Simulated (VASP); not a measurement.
# TaAgO3: the band gap up a ladder of functionals, part 4 of 5

Aim: the band gap of TaAgO3 at many levels of theory on one cell, with the cost of each. The start is a cell from a database of measured crystal structures.

VASP 6.6.1, plane waves and PAW; the level of theory is named at each step.

Still holding for the runs below: Spin-orbit coupling is off here; with elements this heavy it splits and shifts levels by tenths of an eV or more.

So far, least gap on mesh and path (eV): step 2 (bands, level LDA, k 3×3×3) 1.90; step 4 (bands, level r2SCAN, k 3×3×3) 2.37; step 5 (bands, level TB-mBJ, k 3×3×3) 2.57; step 6 (bands, level AM05, k 3×3×3) 1.96; step 7 (bands, level SCAN, k 3×3×3) 2.32.

### 8. Starting orbitals for the hybrid

This step: PBEsol; plane waves and PAW (Ta_pv, Ag, O) (VASP 6.6.1).

A hybrid converges badly from random orbitals, so a cheap semilocal run writes a WAVECAR on the same mesh first.

INCAR reads:

```
SYSTEM = TaAgO3
PREC = Accurate
ENCUT = 520
EDIFF = 1E-05
NELM = 100
ISMEAR = 0
SIGMA = 0.02
LREAL = .FALSE.
ALGO = Normal
GGA = PS
NBANDS = 50
LASPH = .TRUE.
LORBIT = 11
LWAVE = .TRUE.
LCHARG = .FALSE.
KPAR = 2
NCORE = 4
```

POSCAR reads:

```
TaAgO3
1.0
    2.7640500000      1.5958250116      4.5719666667
   -2.7640500000      1.5958250116      4.5719666667
    0.0000000000     -3.1916500231      4.5719666667
Ta Ag O
2 2 6
Direct
    0.0000000000      0.0000000000      0.0000000000
    0.5000000000      0.5000000000      0.5000000000
    0.2492000000      0.2492000000      0.2492000000
    0.7492000000      0.7492000000      0.7492000000
    0.8108000000      0.7009000000      0.2413000000
    0.2413000000      0.8108000000      0.7009000000
    0.7009000000      0.2413000000      0.8108000000
    0.7413000000      0.2009000000      0.3108000000
    0.2009000000      0.3108000000      0.7413000000
    0.3108000000      0.7413000000      0.2009000000
```

KPOINTS reads:

```
Automatic mesh
0
Gamma
3 3 3
0 0 0
```

PAW data sets: Ta_pv, Ag and O (PBE family, release 64).

Command:

```
$ mpirun -np 8 vasp_std
```

Output:

```text
[... set-up lines as in an earlier step ...]
 entering main loop
       N       E                     dE             d eps       ncg     rms          rms(c)
DAV:   1     0.727154198507E+03    0.72715E+03   -0.43645E+04   600   0.163E+03
DAV:   2    -0.370224971973E+02   -0.76418E+03   -0.72142E+03   654   0.442E+02
DAV:   3    -0.967971717717E+02   -0.59775E+02   -0.58993E+02   700   0.124E+02
DAV:   4    -0.978241085084E+02   -0.10269E+01   -0.10241E+01   688   0.173E+01
DAV:   5    -0.978393206727E+02   -0.15212E-01   -0.15202E-01   686   0.196E+00    0.490E+01
DAV:   6    -0.833138089641E+02    0.14526E+02   -0.70012E+01   760   0.463E+01    0.198E+01
DAV:   7    -0.830355817396E+02    0.27823E+00   -0.47317E+00   680   0.126E+01    0.130E+01
DAV:   8    -0.829177762750E+02    0.11781E+00   -0.10998E+00   628   0.618E+00    0.279E+00
DAV:   9    -0.828738399608E+02    0.43936E-01   -0.13025E-01   674   0.236E+00    0.558E-01
DAV:  10    -0.828713568758E+02    0.24831E-02   -0.25732E-02   654   0.882E-01    0.190E-01
DAV:  11    -0.828713197240E+02    0.37152E-04   -0.16690E-03   680   0.274E-01    0.749E-02
DAV:  12    -0.828712783754E+02    0.41349E-04   -0.93112E-05   636   0.528E-02    0.645E-02
DAV:  13    -0.828712388202E+02    0.39555E-04   -0.26122E-04   672   0.821E-02    0.938E-03
DAV:  14    -0.828712377810E+02    0.10392E-05   -0.11985E-05   354   0.186E-02
   1 F= -.82871238E+02 E0= -.82871238E+02  d E =-.314433E-16
 writing wavefunctions
```

The job ended after 8 s (8 MPI ranks of Intel Xeon 6975P-C (Granite Rapids), shared host; peak memory 1.3 GiB; 51 s of CPU time).

Parts of OUTCAR (step 8):

```text
   k-points           NKPTS =      6   k-points in BZ     NKDIM =      6   number of bands    NBANDS=     50

   NELECT =      80.0000    total number of electrons

 E-fermi :   3.9032

 k-point     1 :       0.0000    0.0000    0.0000
  band No.  band energies     occupation
    ...
     36       3.0900      2.00000
     37       3.0900      2.00000
     38       3.3118      2.00000
     39       3.6951      2.00000
     40       3.6951      2.00000
     41       5.9060      0.00000
     42       6.0143      0.00000
     43       6.0143      0.00000
     44       6.0848      0.00000
     45       7.9603      0.00000
    ...

  Total        0.3682474      0.3682474      0.9876531      0.0000000      0.0000000      0.0000000
  in kB        4.8760125      4.8760125     13.0776449      0.0000000      0.0000000      0.0000000
  external PRESSURE =       7.6098900 kB  Pullay stress =       0.0000000 kB

 POSITION                                       TOTAL-FORCE (eV/Angst)
 -----------------------------------------------------------------------------------
      0.00000      0.00000      0.00000         0.000000      0.000000      0.352200
      0.00000      0.00000      6.85795         0.000000      0.000000      0.352200
      0.00000      0.00000      3.41800         0.000000     -0.000000     -0.020566
      0.00000      0.00000     10.27595         0.000000     -0.000000     -0.020566
      0.30377      1.64226      8.01466         0.212643     -0.748570     -0.110545
     -1.57413     -0.55806      8.01466         0.541959      0.558439     -0.110545
      1.27036     -1.08420      8.01466        -0.754602      0.190130     -0.110545
      1.49369      0.51162      5.72867         0.754602      0.190130     -0.110545
     -0.30377     -1.54939      5.72867        -0.212643     -0.748570     -0.110545
     -1.18992      1.03777      5.72867        -0.541959      0.558439     -0.110545
 -----------------------------------------------------------------------------------
    total drift:                               -0.000000      0.000000     -0.001509

  FREE ENERGIE OF THE ION-ELECTRON SYSTEM (eV)
  ---------------------------------------------------
  free  energy   TOTEN  =       -82.8712377810 eV

  energy  without entropy=      -82.8712377810  energy(sigma->0) =      -82.87123778

[... 8 parts as in an earlier step ...]

[... 8 further parts left out ...]
```

The gap is read on the k-mesh alone, so it is an upper bound where the band edges lie off the mesh.

A gap read on the k-mesh alone can miss the band edges.

Numbers from this step:

```yaml
scf_cycles: 14
bands: 50
free_energy_toten: -82.8712 eV
fermi_energy: 3.903 eV
pressure: 0.7610 GPa
valence_top_at_k: 0.3333, 0, 0
conduction_bottom_at_k: 0.3333, 0.3333, 0
least_direct_gap_at_k: 0.3333, 0.3333, 0
gap_on_the_k_mesh: 2.072 eV
least_direct_gap_on_the_k_mesh: 2.141 eV
```

Force by atom:

```csv
atom,x (eV/Å),y (eV/Å),z (eV/Å),size
Ta1,0.000,0.000,0.352,0.352
Ta2,0.000,0.000,0.352,0.352
Ag3,0.000,0.000,-0.021,0.021
Ag4,0.000,0.000,-0.021,0.021
O5,0.213,-0.749,-0.111,0.786
O6,0.542,0.558,-0.111,0.786
O7,-0.755,0.190,-0.111,0.786
O8,0.755,0.190,-0.111,0.786
O9,-0.213,-0.749,-0.111,0.786
O10,-0.542,0.558,-0.111,0.786
```

### 9. Bands with HSE06, k 3×3×3

This step: HSE06; plane waves and PAW (Ta_pv, Ag, O) (VASP 6.6.1).

HSE06 mixes in a quarter of exact exchange at short range, at far higher cost; in semiconductors this cures much of the gap error, while metals seldom gain.

INCAR reads:

```
SYSTEM = TaAgO3
PREC = Accurate
ENCUT = 520
EDIFF = 1E-06
NELM = 100
ISMEAR = 0
SIGMA = 0.02
LREAL = .FALSE.
ALGO = Normal
LHFCALC = .TRUE.
AEXX = 0.25
GGA = PE
HFSCREEN = 0.2
LASPH = .TRUE.
NBANDS = 50
PRECFOCK = Fast
LORBIT = 11
LWAVE = .FALSE.
LCHARG = .FALSE.
KPAR = 2
```

POSCAR is that of step 8.

KPOINTS is that of step 8.

KPOINTS_OPT reads:

```
Line mode
6
Line-mode
Reciprocal
  0.00000000   0.00000000   0.00000000 GAMMA
  0.50000000   0.00000000   0.00000000 L

  0.50000000   0.00000000   0.00000000 L
  0.50000000   0.24788857  -0.24788857 B1

  0.75211143   0.50000000   0.24788857 B
  0.50000000   0.50000000   0.50000000 Z

  0.50000000   0.50000000   0.50000000 Z
  0.00000000   0.00000000   0.00000000 GAMMA

  0.00000000   0.00000000   0.00000000 GAMMA
  0.37394429   0.00000000  -0.37394429 X

  0.62605571   0.37394429   0.00000000 Q
  0.50000000   0.50000000   0.00000000 F

  0.50000000   0.50000000   0.00000000 F
  0.62605571   0.62605571   0.24788857 P1

  0.62605571   0.62605571   0.24788857 P1
  0.50000000   0.50000000   0.50000000 Z

  0.50000000   0.00000000   0.00000000 L
  0.75211143   0.37394429   0.37394429 P
```

The run starts from files that an earlier step left in the folder.

Command:

```
$ mpirun -np 8 vasp_std
```

Output:

```text
[banner, memory and clock lines left out]
running    8 mpi-ranks, on    1 nodes
[...]
|                                                                             |
|           W    W    AA    RRRRR   N    N  II  N    N   GGGG   !!!           |
|           W    W   A  A   R    R  NN   N  II  NN   N  G    G  !!!           |
|           W    W  A    A  R    R  N N  N  II  N N  N  G       !!!           |
|           W WW W  AAAAAA  RRRRR   N  N N  II  N  N N  G  GGG   !            |
|           WW  WW  A    A  R   R   N   NN  II  N   NN  G    G                |
|           W    W  A    A  R    R  N    N  II  N    N   GGGG   !!!           |
|                                                                             |
|     For optimal performance we recommend to set                             |
|       NCORE = 2 up to number-of-cores-per-socket                            |
|     NCORE specifies how many cores store one orbital (NPAR=cpu/NCORE).      |
|     This setting can greatly improve the performance of VASP for DFT.       |
[...]
1 F= -.95873997E+02 E0= -.95873997E+02  d E =-.170470E-27
 Start KPOINTS_OPT (optional k-point list driver)
k-point batch [1-6\54]
       N       E                     dE             ncg
DAV:   1     0.192541685554E+04   -0.33770E+04      624
DAV:   2    -0.304239349981E+04   -0.49678E+04      676
DAV:   3    -0.350914957272E+04   -0.46676E+03      708
DAV:   4    -0.352756205308E+04   -0.18412E+02      720
DAV:   5    -0.352786232321E+04   -0.30027E+00      720
DAV:   6    -0.352787048057E+04   -0.81574E-02      712
DAV:   7    -0.352787076087E+04   -0.28030E-03      688
DAV:   8    -0.352787077336E+04   -0.12483E-04      640
DAV:   9    -0.352787077400E+04   -0.64147E-06      460
[...]
k-point batch [49-54\54]
       N       E                     dE             ncg
DAV:   1     0.195800240519E+04   -0.98884E+04      624
DAV:   2    -0.305710804871E+04   -0.50151E+04      688
DAV:   3    -0.352416290367E+04   -0.46705E+03      708
DAV:   4    -0.354143267672E+04   -0.17270E+02      720
DAV:   5    -0.354175684287E+04   -0.32417E+00      716
DAV:   6    -0.354176545849E+04   -0.86156E-02      696
DAV:   7    -0.354176573774E+04   -0.27925E-03      684
DAV:   8    -0.354176574973E+04   -0.11984E-04      652
DAV:   9    -0.354176575029E+04   -0.56612E-06      456
```

It took 40 min on 8 MPI ranks; peak memory 2.9 GiB.

OUTCAR, selected parts (step 9):

```text
 POSITION                                       TOTAL-FORCE (eV/Angst)
 -----------------------------------------------------------------------------------
      0.00000      0.00000      0.00000        -0.000000      0.000000      0.154727
      0.00000      0.00000      6.85795        -0.000000      0.000000      0.154727
      0.00000      0.00000      3.41800        -0.000000      0.000000      0.000687
      0.00000      0.00000     10.27595        -0.000000      0.000000      0.000687
      0.30377      1.64226      8.01466         0.026455     -0.750841     -0.051805
     -1.57413     -0.55806      8.01466         0.637020      0.398331     -0.051805
      1.27036     -1.08420      8.01466        -0.663474      0.352510     -0.051805
      1.49369      0.51162      5.72867         0.663474      0.352510     -0.051805
     -0.30377     -1.54939      5.72867        -0.026455     -0.750841     -0.051805
     -1.18992      1.03777      5.72867        -0.637020      0.398331     -0.051805
 -----------------------------------------------------------------------------------
    total drift:                               -0.000003      0.000001     -0.001304

  FREE ENERGIE OF THE ION-ELECTRON SYSTEM (eV)
  ---------------------------------------------------
  free  energy   TOTEN  =       -95.8739970247 eV

  energy  without entropy=      -95.8739970247  energy(sigma->0) =      -95.87399702

[... 1 part as in an earlier step ...]

[... 2 further parts left out ...]
[key lines of the parts left out:]
E-fermi :   2.9089
```

The k-mesh is coarse for exact exchange; levels may shift by about 0.1 eV on a finer one.

The electronic bands at the labelled points (eV, zero at the valence-band top; v1 is the highest filled band, c1 the lowest empty one):

```csv
point,v4,v3,v2,v1,c1,c2,c3,c4
Γ,-0.80,-0.48,-0.12,-0.12,3.59,3.63,3.63,4.05
0.40 of the way,-0.82,-0.31,-0.20,-0.08,3.96,4.06,4.12,4.85
L,-0.27,-0.27,-0.07,-0.07,5.21,5.21,5.75,5.75
0.60 of the way,-0.36,-0.36,-0.26,-0.26,4.98,4.98,5.80,5.80
B1,-0.43,-0.43,-0.21,-0.21,4.84,4.84,6.03,6.03
jump to B,-0.43,-0.43,-0.21,-0.21,4.84,4.84,6.03,6.03
0.40 of the way,-0.36,-0.36,-0.30,-0.30,4.98,4.98,5.98,5.98
Z,-0.25,-0.25,-0.25,-0.25,5.15,5.15,5.94,5.94
0.60 of the way,-0.91,-0.39,-0.09,-0.09,3.83,4.16,4.16,4.88
Γ,-0.80,-0.48,-0.12,-0.12,3.59,3.63,3.63,4.05
0.40 of the way,-0.73,-0.24,-0.22,-0.11,4.10,4.16,4.42,5.16
X,-0.57,-0.29,-0.20,-0.12,4.23,5.58,5.75,6.02
jump to Q,-0.57,-0.29,-0.20,-0.12,4.23,5.58,5.75,6.02
0.40 of the way,-0.40,-0.23,-0.15,-0.10,3.77,5.65,5.91,6.10
F,-0.25,-0.15,-0.13,-0.10,3.46,5.66,5.94,6.16
0.60 of the way,-0.35,-0.25,-0.16,-0.10,3.78,5.68,5.90,6.16
P1,-0.55,-0.27,-0.24,-0.10,4.23,5.61,5.77,6.22
0.40 of the way,-0.49,-0.36,-0.35,-0.18,4.78,5.42,5.67,6.05
Z,-0.25,-0.25,-0.25,-0.25,5.15,5.15,5.94,5.94
jump to L,-0.27,-0.27,-0.07,-0.07,5.21,5.21,5.75,5.75
0.40 of the way,-0.44,-0.42,-0.21,0.00,5.03,5.27,5.58,5.93
P,-0.55,-0.27,-0.24,-0.10,4.23,5.61,5.77,6.22
```

Of the projections kept (Ta, Ag, O), the largest for each band there; the rest of the weight can lie on other orbitals:

```csv
point,v4,v3,v2,v1,c1,c2,c3,c4
Γ,O 0.53,O 0.62,O 0.73,O 0.73,Ta 0.92,Ta 0.95,Ta 0.95,Ag 0.63
L,Ag 0.52,Ag 0.52,Ag 0.56,Ag 0.56,Ta 0.79,Ta 0.79,Ta 0.80,Ta 0.80
B1,Ag 0.66,Ag 0.66,Ag 0.54,Ag 0.54,Ta 0.82,Ta 0.82,Ta 0.74,Ta 0.74
B,Ag 0.66,Ag 0.66,Ag 0.54,Ag 0.54,Ta 0.82,Ta 0.82,Ta 0.74,Ta 0.74
Z,Ag 0.52,Ag 0.52,Ag 0.52,Ag 0.52,Ta 0.78,Ta 0.78,Ta 0.80,Ta 0.80
Γ,O 0.53,O 0.62,O 0.73,O 0.73,Ta 0.92,Ta 0.95,Ta 0.95,Ag 0.63
```

The gap is 3.46 eV, indirect. Against LDA that is +1.56 eV; this run took 58 times the core time, on fewer points of the path.

(Continued in part 5 of 5.)

[Lines on the potential files, build, host, timing and source positions are cut from VASP's logs without a mark.]

[Logs are printed without paths, hosts, clocks, repeated set-up lines and the standing remarks that a program may print on its own settings, such as how far it seeks lower states.]

[Hosts, paths, dates, database ids (printed as entryN), source tags and the programs' standing remarks are cut or masked in the printed files.]

[A measured line is paired with the nearest computed mode of its activity, which favours agreement.]

[In band tables of VASP the shares of atoms and orbitals are scaled to a sum of 1 inside the atoms' spheres.]
